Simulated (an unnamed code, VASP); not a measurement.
# Bi (Bismuth) in two plane-wave programs, part 2 of 2

Aim: how closely do two programs agree when they are given the same cell, functional and k mesh? Of the first pair: The structure shown is the end of the unnamed-code relaxation below.

VASP 6.6.1 and the unnamed code.

So far. Step 3 (VASP: single point, PBEsol, cell relaxed in part, pair …): The run ends at a pressure of 5.51 GPa, with forces up to 0.0024 eV/Å.

### Step 6. VASP: single point, PBEsol, cell relaxed in part, pair 2 (continued)

Level of this step: PBEsol; plane waves and PAW (Bi_d) (VASP).

Numbers of over 12 decimals in the logs are rounded to 6 here.

OUTCAR, selected parts (step 6):

```text
  Total        0.3186476      0.3186476      0.3170121      0.0000000      0.0000000      0.0000000
  in kB        7.5623131      7.5623131      7.5234991      0.0000000      0.0000000      0.0000000
  external PRESSURE =       7.5493751 kB  Pullay stress =       0.0000000 kB

 POSITION                                       TOTAL-FORCE (eV/Angst)
 -----------------------------------------------------------------------------------
      0.00000      0.00000      2.73715         0.000000      0.000000      0.002057
      0.00000      0.00000      8.77787         0.000000      0.000000     -0.002057
 -----------------------------------------------------------------------------------
    total drift:                                0.000000      0.000000      0.000000

  FREE ENERGIE OF THE ION-ELECTRON SYSTEM (eV)
  ---------------------------------------------------
  free  energy   TOTEN  =        -8.6014798502 eV

  energy  without entropy=       -8.6031860602  energy(sigma->0) =       -8.60204859

[... 1 part as in an earlier step ...]

[... 2 further parts left out ...]
[key lines of the parts left out:]
E-fermi :   6.6423
```

The run ends at a pressure of 0.75 GPa, with forces up to 0.0021 eV/Å.

### Step 7. Comparison

Both answers:

```tsv
quantity	unnamed code	VASP	difference
pressure (GPa)	0.83	0.75	+0.07
```

The largest component of a force difference here is 2 meV/Å.

### Step 8. The unnamed code: relaxation, PBEsol

The two programs are compared at the cell with which this relaxation starts, whose forces are those of its first step. The cell compared in this pair holds 68.20 Å³, against 67.51 Å³ for the pair before.

The structure compared here is the start of the unnamed-code relaxation; VASP solves that cell, so the two are compared at the walk's first step.

input.yaml

```yaml
crystal:
  lattice:
    - [2.2789840226, 1.3157720389, 3.7905528016]
    - [-2.2789840226, 1.3157720389, 3.7905528016]
    - [0.0, -2.6315440778, 3.7905528016]
  atoms:
    - { symbol: Bi, position: [0.2416364331, 0.2416364331, 0.2416364331] }
    - { symbol: Bi, position: [0.7583635669, 0.7583635669, 0.7583635669] }
kpoints:
  mp_grid: { grid: [12, 12, 12] }
hamiltonian:
  xc: pbesol
  pseudopotentials: { kind: paw, paw: { folder: soft_1 }, xc_functional: pbe }
scf:
  occupations: { method: methfessel_paxton, width: 0.2 }
output:
  forces: true
  stress: true
  eigenvalues: true
relax:
  adjacent_minimum: "off"
  f_tol: 0.001
  max_steps: 60
  cell: { stress_tol: 0.01, fix: [volume] }
```

Started as:

```bash
> dft run input.yaml --threads 4 --pin off --max-ram 10240MiB --backend cpu --events-out ev --progress --plain --runs-dir out
```

The program printed:

```text
[...]
Crystal: 2 atoms, lattice volume = 68.199 Å³
Basis set: ecut = 420 eV, 1363 PW (Γ), exchange–correlation on 64×64×64 points (8 copies of the dense FFT grid, shifted against one another)
Bands: 19, of which v1, the nominal top of the filled ones, is band 15 counted from 1 (14 counted from 0)
Symmetry: 12 space group operations
[...]
k-points: 189 of 1728
[...]
k-point 188: bands = [... 11 lower, -0.1685, 9.1962, 9.5005, 9.5005, 10.5251, 10.5251, 10.5776, 17.3176]
--- Relaxed structure (5 steps of the walk, 5 accepted, 1 SCFs on fresh bases) ---
[...]
cell:  # Å, volume = 68.1986 Å³
    - [2.258237, 1.303794, 3.860522]
    - [-2.258237, 1.303794, 3.860522]
    - [0, -2.607588, 3.860522]
  atoms:
    - { symbol: Bi, position: [0.237193, 0.237193, 0.237193] }
    - { symbol: Bi, position: [0.762807, 0.762807, 0.762807] }
[key lines of the parts left out:]
SCF converged after 6 iterations
Free energy (F): -24488.930611 eV
Fermi energy:    10.030478 eV
P = ⅓ Tr σ = 0.3965 GPa (3.965 kbar)
```

Run time: 65 s. Hardware: 4 threads of Intel Xeon at 2.50GHz (Skylake/Cascade Lake), shared host; peak memory 0.55 GiB.

### Step 9. VASP: single point, PBEsol, start cell, pair 3

The same cell, functional, mesh and smearing now go to VASP, with its own data sets.

INCAR

```
SYSTEM = Bi
PREC = Accurate
ENCUT = 400
EDIFF = 1E-06
NELM = 120
ISMEAR = 1
SIGMA = 0.2
LREAL = .FALSE.
ALGO = Normal
GGA = PS
NBANDS = 21
LORBIT = 11
LWAVE = .FALSE.
LCHARG = .FALSE.
ISIF = 2
LASPH = .TRUE.
GGA_COMPAT = .FALSE.
KPAR = 2
```

POSCAR

```
Bi
1.0
    2.2789840000      1.3157720000      3.7905530000
   -2.2789840000      1.3157720000      3.7905530000
    0.0000000000     -2.6315440000      3.7905530000
Bi
2
Direct
    0.2416364226      0.2416364226      0.2416364226
    0.7583634894      0.7583634894      0.7583634894
```

KPOINTS

```
Automatic mesh
0
Gamma
12 12 12
0 0 0
```

PAW data sets: Bi_d (PBE family, release 64).

Started as:

```bash
> mpirun -np 2 vasp_std
```

The program printed:

```text
[... set-up lines as in an earlier step ...]
 entering main loop
       N       E                     dE             d eps       ncg     rms          rms(c)
DAV:   1     0.281130217883E+03    0.28113E+03   -0.14366E+04  7946   0.147E+03
DAV:   2     0.143827158665E+02   -0.26675E+03   -0.26124E+03  8073   0.404E+02
DAV:   3    -0.785084513884E+01   -0.22234E+02   -0.21993E+02  9501   0.138E+02
DAV:   4    -0.857352567138E+01   -0.72268E+00   -0.72223E+00  9526   0.277E+01
[...]
DAV:   9    -0.858853297587E+01   -0.62909E-05   -0.43432E-05 11748   0.536E-02    0.719E-03
DAV:  10    -0.858853191496E+01    0.10609E-05   -0.22713E-06  7729   0.151E-02    0.111E-03
DAV:  11    -0.858853207984E+01   -0.16488E-06   -0.34488E-07  5209   0.707E-03
   1 F= -.85885321E+01 E0= -.85893566E+01  d E =0.247348E-02
```

OUTCAR, selected parts (step 9):

```text
  Total       -0.2651010     -0.2651010     -0.1543639      0.0000000      0.0000000      0.0000000
  in kB       -6.2279664     -6.2279661     -3.6264407      0.0000000      0.0000000      0.0000000
  external PRESSURE =      -5.3607911 kB  Pullay stress =       0.0000000 kB

 POSITION                                       TOTAL-FORCE (eV/Angst)
 -----------------------------------------------------------------------------------
      0.00000      0.00000      2.74781         0.000000     -0.000000     -0.248281
      0.00000      0.00000      8.62385         0.000000      0.000000      0.248281
 -----------------------------------------------------------------------------------
    total drift:                               -0.000000     -0.000000      0.000967

  FREE ENERGIE OF THE ION-ELECTRON SYSTEM (eV)
  ---------------------------------------------------
  free  energy   TOTEN  =        -8.5885320798 eV

  energy  without entropy=       -8.5910055610  energy(sigma->0) =       -8.58935657

[... 1 part as in an earlier step ...]

[... 2 further parts left out ...]
[key lines of the parts left out:]
E-fermi :   6.5191
```

The run ends at a pressure of -0.54 GPa, with forces up to 0.25 eV/Å.

### Step 10. Comparison

What differs besides the data sets and the points named for the pairs above, as far as they apply: the cutoff is 420 eV in the unnamed code and 400 eV in VASP. Total energies have different zeros and are not compared.

Forces (eV/Å; atoms numbered as in POSCAR):

```tsv
atom	unnamed code x, y, z	VASP x, y, z
Bi1	0.000, 0.000, -0.250	0.000, 0.000, -0.248
Bi2	0.000, 0.000, 0.250	0.000, 0.000, 0.248
```

The forces differ by 0.8 meV/Å r.m.s., which is 0.6 % of the r.m.s. force of 0.143 eV/Å (both taken over all components).

### Step 11. Summary of results

```json
{"difference in pressure (single point, PBEsol, cell relaxed in part, pair 1)": "0.078 GPa", "difference in pressure (single point, PBEsol, cell relaxed in part, pair 2)": "0.070 GPa", "r.m.s. force difference (single point, PBEsol, start cell, pair 3)": "0.8 meV/Å"}
```

The difference in pressure is 0.078 GPa (single point, PBEsol, cell relaxed in part, pair 1), within the 1 GPa picked in this series as the mark of a large difference. 13 further pairs of this series are not shown here. How closely two codes agree says nothing of how well the functional describes the real material.

[Lines on the potential files, build, host, timing and source positions are cut from VASP's logs without a mark.]

[Logs are printed without paths, hosts, clocks, repeated set-up lines and the standing remarks that a program may print on its own settings, such as how far it seeks lower states.]

[Hosts, paths, dates, database ids (printed as entryN), source tags and the programs' standing remarks are cut or masked in the printed files.]

[VASP runs that did not converge can be left out without a line of their own.]
